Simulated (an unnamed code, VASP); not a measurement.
# MnS in two plane-wave programs, part 2 of 2

One calculation is typed for both programs; each brings its own data sets and cutoff. How far apart do they land? The start cell is built, not measured: As first built, before any earlier steps moved the atoms: it takes the MnSe structure with some of its atoms replaced by other elements, volume scaled by an estimate. The cell comes out of the VASP series on this material, whose earlier steps may have relaxed, scaled or displaced it; both programs get it as it stands.

VASP 6.6.1 and the unnamed code.

So far: The starting structure; the unnamed code: band structure, r2SCAN, DFT+U.

## Step 3: VASP: band structure, r2SCAN, DFT+U

Level of this step: r2SCAN, DFT+U (Mn d 2 eV), spin-polarised from a ferromagnetic start; plane waves and PAW (Mn_pv, S) (VASP).

The same cell, functional, mesh and smearing now go to VASP, with its own data sets and cutoff.

Lines of VASP's logs that name or quote its potential files are left out.

INCAR reads:

```
SYSTEM = MnS
PREC = Accurate
ENCUT = 400
EDIFF = 1E-06
NELM = 100
ISMEAR = 0
SIGMA = 0.05
LREAL = .FALSE.
ALGO = Normal
METAGGA = R2SCAN
LASPH = .TRUE.
ISPIN = 2
MAGMOM = 4.593 0.099
LDAU = .TRUE.
LDAUTYPE = 2
LDAUL = 2 -1
LDAUU = 2 0
LDAUJ = 0 0
LDAUPRINT = 1
LMAXMIX = 4
LORBIT = 11
LWAVE = .FALSE.
LCHARG = .FALSE.
```

POSCAR reads:

```
MnS
1.0
    0.0000000000      2.6248614302      2.6248614302
    2.6248614302      0.0000000000      2.6248614302
    2.6248614302      2.6248614302      0.0000000000
Mn S
1 1
Direct
    0.0000000000      0.0000000000      0.0000000000
    0.5000000000      0.5000000000      0.5000000000
```

KPOINTS reads:

```
Automatic mesh
0
Gamma
7 7 7
0 0 0
```

KPOINTS_OPT reads:

```
Line mode
16
Line-mode
Reciprocal
  0.00000000   0.00000000   0.00000000 GAMMA
  0.50000000   0.00000000   0.50000000 X

  0.50000000   0.00000000   0.50000000 X
  0.50000000   0.25000000   0.75000000 W

  0.50000000   0.25000000   0.75000000 W
  0.37500000   0.37500000   0.75000000 K

  0.37500000   0.37500000   0.75000000 K
  0.00000000   0.00000000   0.00000000 GAMMA

  0.00000000   0.00000000   0.00000000 GAMMA
  0.50000000   0.50000000   0.50000000 L

  0.50000000   0.50000000   0.50000000 L
  0.62500000   0.25000000   0.62500000 U

  0.62500000   0.25000000   0.62500000 U
  0.50000000   0.25000000   0.75000000 W

  0.50000000   0.25000000   0.75000000 W
  0.50000000   0.50000000   0.50000000 L

  0.50000000   0.50000000   0.50000000 L
  0.37500000   0.37500000   0.75000000 K

  0.62500000   0.25000000   0.62500000 U
  0.50000000   0.00000000   0.50000000 X
```

Potentials, in the order of the species: Mn_pv and S (PBE family, release 64).

Run with:

```sh
mpirun -np 1 vasp_std
```

Numbers of over 12 decimals in the logs are rounded to 6 here.

Log:

```text
[banner, memory and clock lines left out]
running    1 mpi-ranks, on    1 nodes
 distrk:  each k-point on    1 cores,    1 groups
 distr:  one band on    1 cores,    1 groups

 POSCAR found type information on POSCAR MnS
 POSCAR found :  2 types and       2 ions
|                                                                             |
|               ----> ADVICE to this user running VASP <----                  |
|                                                                             |
|     You enforced a specific xc type in the INCAR file but a different       |
|     [... a line on the potential file left out ...]
|     I HOPE YOU KNOW WHAT YOU ARE DOING!                                     |
|                                                                             |

 LDA part: xc-table for (None), standard interpolation
 POSCAR, INCAR and KPOINTS ok, starting setup
 FFT: planning ... GRIDC
 FFT: planning ... GRID_SOFT
 FFT: planning ... GRID
 WAVECAR not read
 entering main loop
       N       E                     dE             d eps       ncg     rms          rms(c)
DAV:   1     0.110499054662E+03    0.11050E+03   -0.96369E+03  1288   0.110E+03
DAV:   2    -0.224565840922E+02   -0.13296E+03   -0.12688E+03  1347   0.311E+02
DAV:   3    -0.278295127505E+02   -0.53729E+01   -0.53537E+01  1424   0.710E+01
DAV:   4    -0.278964539760E+02   -0.66941E-01   -0.66930E-01  1508   0.814E+00
DAV:   5    -0.278978467482E+02   -0.13928E-02   -0.13928E-02  1498   0.117E+00    0.110E+01
DAV:   6    -0.240127466230E+02    0.38851E+01   -0.10891E+01  1257   0.424E+01    0.130E+01
DAV:   7    -0.243426673128E+02   -0.32992E+00   -0.10436E+00  1221   0.905E+00    0.797E+00
DAV:   8    -0.243652837596E+02   -0.22616E-01   -0.13646E-01  1361   0.498E+00    0.437E+00
DAV:   9    -0.243775517102E+02   -0.12268E-01   -0.38851E-02  1334   0.271E+00    0.669E-01
DAV:  10    -0.243851737794E+02   -0.76221E-02   -0.13252E-02  1340   0.161E+00    0.259E-01
DAV:  11    -0.243860415472E+02   -0.86777E-03   -0.89021E-04  1284   0.309E-01    0.130E-01
DAV:  12    -0.243860638835E+02   -0.22336E-04   -0.74329E-05  1544   0.914E-02    0.707E-02
DAV:  13    -0.243860821157E+02   -0.18232E-04   -0.45256E-05  1389   0.720E-02    0.488E-02
DAV:  14    -0.243860882726E+02   -0.61569E-05   -0.13425E-05  1340   0.513E-02    0.173E-02
DAV:  15    -0.243860896119E+02   -0.13393E-05   -0.32617E-06  1284   0.251E-02    0.475E-03
DAV:  16    -0.243860893824E+02    0.22947E-06   -0.38506E-07   678   0.765E-03
   1 F= -.24386089E+02 E0= -.24386089E+02  d E =-.120125E-15  mag=     5.0000
 Start KPOINTS_OPT (optional k-point list driver)
k-point batch [1-20\160]
       N       E                     dE             ncg
DAV:   1    -0.225703545975E+04   -0.98750E+04     1264
DAV:   2    -0.475423262581E+04   -0.24972E+04     1333
DAV:   3    -0.484231186496E+04   -0.88079E+02     1501
DAV:   4    -0.484346446159E+04   -0.11526E+01     1529
DAV:   5    -0.484349209541E+04   -0.27634E-01     1564
DAV:   6    -0.484349306664E+04   -0.97123E-03     1515
DAV:   7    -0.484349310711E+04   -0.40468E-04     1592
DAV:   8    -0.484349310876E+04   -0.16598E-05     1226
DAV:   9    -0.484349310897E+04   -0.20796E-06     1076
[...]
k-point batch [141-160\160]
       N       E                     dE             ncg
DAV:   1    -0.240448421803E+04   -0.15136E+05     1288
DAV:   2    -0.478810342004E+04   -0.23836E+04     1298
DAV:   3    -0.487782067401E+04   -0.89717E+02     1550
DAV:   4    -0.487896483867E+04   -0.11442E+01     1502
DAV:   5    -0.487898913344E+04   -0.24295E-01     1613
DAV:   6    -0.487898993480E+04   -0.80136E-03     1508
DAV:   7    -0.487898996619E+04   -0.31387E-04     1591
DAV:   8    -0.487898996732E+04   -0.11328E-05     1247
DAV:   9    -0.487898996752E+04   -0.19564E-06     1258
```

OUTCAR, selected parts (step 3):

```text
ion  position               nearest neighbor table
   1  0.000  0.000  0.000-   2 2.62   2 2.62   2 2.62   2 2.62   2 2.62   2 2.62
   2  0.500  0.500  0.500-   1 2.62   1 2.62   1 2.62   1 2.62   1 2.62   1 2.62

  LATTYP: Found a face centered cubic cell.
 ALAT       =     5.2497228604

 Subroutine GETGRP returns: Found 48 space group operations
 (whereof 48 operations were pure point group operations)

The static configuration has the point symmetry O_h .

 Found     20 irreducible k-points:

   k-points           NKPTS =     20   k-points in BZ     NKDIM =     20   number of bands    NBANDS=     15

   dimension x,y,z NGX =    24 NGY =   24 NGZ =   24
   dimension x,y,z NGXF=    48 NGYF=   48 NGZF=   48

   ENCUT  =  400.0 eV  29.40 Ry    5.42 a.u.   6.05  6.05  6.05*2*pi/ulx,y,z

   NELECT =      19.0000    total number of electrons

 k-points in reciprocal lattice and weights: Automatic mesh
   0.00000000  0.00000000  0.00000000       0.003
   0.14285714  0.00000000  0.00000000       0.023
   0.28571429  0.00000000  0.00000000       0.023
   0.42857143  0.00000000  0.00000000       0.023
   0.14285714  0.14285714  0.00000000       0.017
   0.28571429  0.14285714  0.00000000       0.070
   0.42857143  0.14285714  0.00000000       0.070
  -0.42857143  0.14285714  0.00000000       0.070
  -0.28571429  0.14285714  0.00000000       0.070
[...]
-0.42857143  0.42857143  0.14285714       0.070
  -0.28571429  0.42857143  0.14285714       0.070

atom =   1  type =  1  l = 2

 onsite density matrix

spin component  1

  0.9334 -0.0000 -0.0000 -0.0000 -0.0000
 -0.0000  0.9334  0.0000  0.0000  0.0000
 -0.0000  0.0000  0.9540 -0.0000 -0.0000
 -0.0000  0.0000 -0.0000  0.9334  0.0000
 -0.0000  0.0000 -0.0000  0.0000  0.9540

spin component  2

  0.0139  0.0000  0.0000  0.0000 -0.0000
  0.0000  0.0139  0.0000  0.0000 -0.0000
  0.0000  0.0000  0.0745  0.0000 -0.0000
  0.0000  0.0000  0.0000  0.0139  0.0000
 -0.0000 -0.0000 -0.0000  0.0000  0.0745

 occupancies and eigenvectors

  o =  0.0139  v =  0.0000  0.0000  0.0000  0.0000  0.0000  1.0000 -0.0007 -0.0000 -0.0003  0.0000      0.0000  0.0000  0.0000  0.0000  0.0000  0.0000  0.0000  0.0000  0.0000  0.0000
  o =  0.0139  v =  0.0000  0.0000  0.0000  0.0000  0.0000  0.0000  0.3892 -0.0000 -0.9212  0.0000      0.0000  0.0000  0.0000  0.0000  0.0000  0.0000  0.0000  0.0000  0.0000  0.0000
  o =  0.0139  v =  0.0000  0.0000  0.0000  0.0000  0.0000  0.0008  0.9212 -0.0000  0.3892  0.0000      0.0000  0.0000  0.0000  0.0000  0.0000  0.0000  0.0000  0.0000  0.0000  0.0000
  o =  0.0745  v =  0.0000  0.0000  0.0000  0.0000  0.0000  0.0000  0.0000  1.0000  0.0000  0.0032      0.0000  0.0000  0.0000  0.0000  0.0000  0.0000  0.0000  0.0000  0.0000  0.0000
  o =  0.0745  v =  0.0000  0.0000  0.0000  0.0000  0.0000 -0.0000 -0.0000 -0.0032  0.0000  1.0000      0.0000  0.0000  0.0000  0.0000  0.0000  0.0000  0.0000  0.0000  0.0000  0.0000
  o =  0.9334  v =  1.0000  0.0000  0.0000  0.0000  0.0000  0.0000  0.0000  0.0000  0.0000  0.0000      0.0000  0.0000  0.0000  0.0000  0.0000  0.0000  0.0000  0.0000  0.0000  0.0000
  o =  0.9334  v =  0.0000  0.9985  0.0000 -0.0548  0.0000  0.0000  0.0000  0.0000  0.0000  0.0000      0.0000  0.0000  0.0000  0.0000  0.0000  0.0000  0.0000  0.0000  0.0000  0.0000
  o =  0.9334  v =  0.0000  0.0548  0.0000  0.9985 -0.0000  0.0000  0.0000  0.0000  0.0000  0.0000      0.0000  0.0000  0.0000  0.0000  0.0000  0.0000  0.0000  0.0000  0.0000  0.0000
  o =  0.9540  v =  0.0000 -0.0000  0.9999 -0.0000  0.0125  0.0000  0.0000  0.0000  0.0000  0.0000      0.0000  0.0000  0.0000  0.0000  0.0000  0.0000  0.0000  0.0000  0.0000  0.0000
  o =  0.9540  v =  0.0000  0.0000  0.0125 -0.0000 -0.9999  0.0000  0.0000  0.0000  0.0000  0.0000      0.0000  0.0000  0.0000  0.0000  0.0000  0.0000  0.0000  0.0000  0.0000  0.0000

 average (electrostatic) potential at core
       1 -74.1574       2 -88.0093

 E-fermi :   6.2522

 spin component 1
 k-point     1 :       0.0000    0.0000    0.0000
  band No.  band energies     occupation
    ...
      8       1.5348      1.00000
      9       1.5348      1.00000
     10       4.4518      1.00000
     11       4.4519      1.00000
     12       4.4519      1.00000
     13       8.3552      0.00000
     14      15.0440      0.00000
     15      15.0440      0.00000

 k-point     2 :       0.1429    0.0000    0.0000
  band No.  band energies     occupation
    ...
      8       1.5960      1.00000
      9       1.5960      1.00000
     10       3.4472      1.00000
     11       4.7946      1.00000
     12       4.7946      1.00000
     13       9.4682      0.00000
     14      13.8472      0.00000
     15      14.8564      0.00000

 k-point     3 :       0.2857    0.0000    0.0000
  band No.  band energies     occupation
    ...
      8       1.7575      1.00000
      9       1.7576      1.00000
     10       2.5986      1.00000
     11       5.4595      1.00000
     12       5.4595      1.00000
     13      10.1554      0.00000
     14      13.3358      0.00000
     15      13.3358      0.00000

 k-point     4 :       0.4286    0.0000    0.0000
  band No.  band energies     occupation
    ...
      8       1.8929      1.00000
      9       1.8929      1.00000
     10       2.4864      1.00000
     11       5.9653      1.00000
     12       5.9653      1.00000
     13       9.6324      0.00000
     14      12.2033      0.00000
     15      12.2034      0.00000

 k-point     5 :       0.1429    0.1429    0.0000
  band No.  band energies     occupation
    ...
      8       1.5116      1.00000
      9       1.5706      1.00000
     10       4.1023      1.00000
     11       4.2914      1.00000
     12       4.2914      1.00000
     13       9.9709      0.00000
     14      13.7130      0.00000
     15      14.1098      0.00000

 k-point     6 :       0.2857    0.1429    0.0000
  band No.  band energies     occupation
    ...
      8       1.6214      1.00000
      9       1.7653      1.00000
     10       2.9648      1.00000
     11       4.4566      1.00000
     12       5.0165      1.00000
     13      10.8452      0.00000
     14      12.3313      0.00000
     15      13.2758      0.00000

  Total        0.0158008      0.0158008      0.0158008     -0.0000000      0.0000000      0.0000000
  in kB        0.6999058      0.6999058      0.6999058     -0.0000000      0.0000000      0.0000000
  external PRESSURE =       0.6999058 kB  Pullay stress =       0.0000000 kB

  energy-cutoff  :      400.00
  volume of cell :       36.17
      direct lattice vectors                 reciprocal lattice vectors
     0.000000000  2.624861430  2.624861430    -0.190486246  0.190486246  0.190486246
     2.624861430  0.000000000  2.624861430     0.190486246 -0.190486246  0.190486246
     2.624861430  2.624861430  0.000000000     0.190486246  0.190486246 -0.190486246

 POSITION                                       TOTAL-FORCE (eV/Angst)
 -----------------------------------------------------------------------------------
      0.00000      0.00000      0.00000         0.000000     -0.000000      0.000000
      2.62486      2.62486      2.62486         0.000000      0.000000     -0.000000
 -----------------------------------------------------------------------------------
    total drift:                                0.000000     -0.000000     -0.000000

  FREE ENERGIE OF THE ION-ELECTRON SYSTEM (eV)
  ---------------------------------------------------
  free  energy   TOTEN  =       -24.3860893824 eV

  energy  without entropy=      -24.3860893824  energy(sigma->0) =      -24.38608938

 total charge
# of ion       s       p       d       tot
------------------------------------------
    1        0.215   6.156   4.882  11.252
    2        1.308   2.487   0.000   3.796
--------------------------------------------------
tot          1.523   8.643   4.882  15.048

 magnetization (x)
# of ion       s       p       d       tot
------------------------------------------
    1        0.049   0.035   4.508   4.593
    2        0.025   0.074   0.000   0.099
--------------------------------------------------
tot          0.073   0.110   4.508   4.691

[... 6 further parts left out ...]
```

The cell holds one magnetic atom, so no antiferromagnetic order fits into it. Experiment finds antiferromagnetic order in this phase (below 150 K, arxiv:1108.4537), so this ferromagnetic run describes another state. Direct gaps are counted within one spin. The valence top and the conduction bottom belong to opposite spins.

## Step 4: Differences

Known differences besides the PAW data sets themselves: U acts on the PAW sphere in VASP and on atomic orbitals in the unnamed code, so only states and trends compare; VASP keeps PBE cores, the unnamed code makes them for the functional; the data sets hold 21 valence electrons in the unnamed code (default PAW (the set named soft_2) files) and 19 in VASP; the cutoff is 500 eV in the unnamed code and 400 eV in VASP; site moments are counted in spheres of each program's own size. Total energies have different zeros and are not compared.

Both answers:

| quantity | unnamed code | VASP | difference |
| --- | --- | --- | --- |
| pressure (GPa) | 0.68 | 0.07 | +0.61 |
| total moment (μB) | 5.00 | 5.00 | 0.00 |
| moment on Mn1 (μB) | 4.54 | 4.59 | -0.06 |
| moment on S2 (μB) | 0.13 | 0.10 | +0.03 |

The unnamed code's pressure holds a Pulay correction of 0.09 GPa; VASP's holds none.

## Step 5: unnamed code: single point, r2SCAN, DFT+U

A single point gives forces, pressure and levels at one fixed geometry, so differences don't come from the geometry; what else differs is listed under the comparison.

The cell comes out of the VASP series on this material, whose earlier steps may have relaxed, scaled or displaced it; both programs get it as it stands.

input.yaml reads:

```yaml
crystal:
  lattice:
    - [0.0, 2.6248614302, 2.6248614302]
    - [2.6248614302, 0.0, 2.6248614302]
    - [2.6248614302, 2.6248614302, 0.0]
  atoms:
    - { symbol: Mn, position: [0.0, 0.0, 0.0], spin: 4.593 }
    - { symbol: S, position: [0.5, 0.5, 0.5], spin: 0.099 }
hamiltonian:
  xc: r2scan
  pseudopotentials: { kind: paw }
  hubbard: { sites: [{ species: Mn, l: d, u_eff: 2.0 }] }
magnetization:
  spin_polarized: true
kpoints:
  mp_grid: { grid: [11, 11, 11] }
scf:
  occupations: { method: tetrahedron }
output:
  forces: true
  stress: true
```

Run with:

```sh
dft run input.yaml --threads 2 --pin off --max-ram 4608MiB --backend cpu --events-out ev --progress --plain --runs-dir out
```

Log:

```text
Warning: output.forces, output.stress, relax.cell or npt_langevin: where a Kohn–Sham band that disperses or a degenerate level is filled in part under the method tetrahedron, the forces or the stress that this run publishes need not agree with its energy (scf.occupations.method in the input reference, under Limitations); prefer a smearing scheme for the forces or the stress
[...]
k-point 1 ↑: bands = [... 7 lower, 4.7427, 4.8408, 4.8408, 7.5429, 8.1997, 8.1997, 12.4718, 17.9940, ... 2 higher]
  k-point 2 ↑: bands = [... 7 lower, 4.4898, 4.9197, 4.9197, 6.6606, 8.5604, 8.5604, 13.4246, 17.1761, ... 2 higher]
  k-point 55 ↓: bands = [... 7 lower, 6.1079, 12.3847, 12.6764, 12.8331, 13.1091, 13.3652, 16.2983, 17.8973, ... 2 higher]
Occupation matrices written to <dir>
[key lines of the parts left out:]
SCF converged after 14 iterations
Magnetization: 5.0000 μB (13.0000 up, 8.0000 down)
Free energy (F): -4811.551788 eV
Fermi energy:    9.624514 eV
P = ⅓ Tr σ = 0.6623 GPa (6.623 kbar)
```

The job ended after 9 s (2 threads of Arm Neoverse V2, shared host; peak memory 0.5 GiB; 17 s of CPU time).

The run ends at a pressure of 0.66 GPa.

## Step 6: VASP: single point, r2SCAN, DFT+U

The same cell, functional, mesh and smearing now go to VASP, with its own data sets and cutoff.

Changes to INCAR since step 3:

```diff
@@ -5,3 +5,3 @@
 NELM = 100
-ISMEAR = 0
+ISMEAR = -5
 SIGMA = 0.05
@@ -23 +23,2 @@
 LCHARG = .FALSE.
+NEDOS = 2001
```

POSCAR is that of step 3.

KPOINTS reads:

```
Automatic mesh
0
Gamma
11 11 11
0 0 0
```

Run with:

```sh
mpirun -np 1 vasp_std
```

Log:

```text
[banner, memory and clock lines left out]
running    1 mpi-ranks, on    1 nodes
[...]
[... a notice as in an earlier step ...]

 LDA part: xc-table for (None), standard interpolation
 POSCAR, INCAR and KPOINTS ok, starting setup
[...]
entering main loop
       N       E                     dE             d eps       ncg     rms          rms(c)
DAV:   1     0.112697388743E+03    0.11270E+03   -0.97946E+03  3536   0.111E+03
DAV:   2    -0.221446344233E+02   -0.13484E+03   -0.12881E+03  3717   0.312E+02
DAV:   3    -0.278272461197E+02   -0.56826E+01   -0.56602E+01  4102   0.723E+01
DAV:   4    -0.278972052461E+02   -0.69959E-01   -0.69948E-01  4027   0.826E+00
[...]
DAV:  14    -0.243869951001E+02   -0.58869E-05   -0.13516E-05  3850   0.510E-02    0.172E-02
DAV:  15    -0.243869964278E+02   -0.13276E-05   -0.32320E-06  3584   0.250E-02    0.474E-03
DAV:  16    -0.243869961963E+02    0.23145E-06   -0.37411E-07  2012   0.758E-03
   1 F= -.24386996E+02 E0= -.24386996E+02  d E =0.000000E+00  mag=     5.0000
```

From OUTCAR (step 6):

```text
  Total        0.0129620      0.0129620      0.0129620      0.0000000      0.0000000     -0.0000000
  in kB        0.5741607      0.5741607      0.5741607      0.0000000      0.0000000     -0.0000000
  external PRESSURE =       0.5741607 kB  Pullay stress =       0.0000000 kB

 POSITION                                       TOTAL-FORCE (eV/Angst)
 -----------------------------------------------------------------------------------
      0.00000      0.00000      0.00000        -0.000000     -0.000000      0.000000
      2.62486      2.62486      2.62486         0.000000      0.000000      0.000000
 -----------------------------------------------------------------------------------
    total drift:                                0.000000     -0.000000     -0.000000

  FREE ENERGIE OF THE ION-ELECTRON SYSTEM (eV)
  ---------------------------------------------------
  free  energy   TOTEN  =       -24.3869961963 eV

  energy  without entropy=      -24.3869961963  energy(sigma->0) =      -24.38699620

 magnetization (x)
# of ion       s       p       d       tot
------------------------------------------
    1        0.049   0.036   4.508   4.593
    2        0.025   0.074   0.000   0.099
--------------------------------------------------
tot          0.074   0.109   4.508   4.691

[... 1 part as in an earlier step ...]

[... 2 further parts left out ...]
[key lines of the parts left out:]
E-fermi :   6.0221
```

The gap is read on the k-mesh alone, so it is an upper bound where the band edges lie off the mesh.

## Step 7: Side by side

Compared:

| quantity | unnamed code | VASP | difference |
| --- | --- | --- | --- |
| pressure (GPa) | 0.66 | 0.06 | +0.60 |
| gap on the k mesh (eV) | 1.043 | 0.878 | +0.165 |
| total moment (μB) | 5.00 | 5.00 | 0.00 |
| moment on Mn1 (μB) | 4.54 | 4.59 | -0.06 |
| moment on S2 (μB) | 0.13 | 0.10 | +0.03 |

The unnamed code's pressure holds a Pulay correction of 0.09 GPa; VASP's holds none.

## Step 8: Outcome

```yaml
difference_in_moment_on_mn1_band_structure_r2scan_dft_u: -0.057 μB
difference_in_moment_on_mn1_single_point_r2scan_dft_u: -0.057 μB
```

**Reading.** The difference in moment on Mn1 is -0.057 μB (band structure, r2SCAN, DFT+U). How closely two codes agree says nothing of how well the functional describes the real material.

[Lines on the potential files, build, host, timing and source positions are cut from VASP's logs without a mark.]

[Logs are printed without paths, hosts, clocks, repeated set-up lines and the standing remarks that a program may print on its own settings, such as how far it seeks lower states.]

[Hosts, paths, dates, database ids (printed as entryN), source tags and the programs' standing remarks are cut or masked in the printed files.]
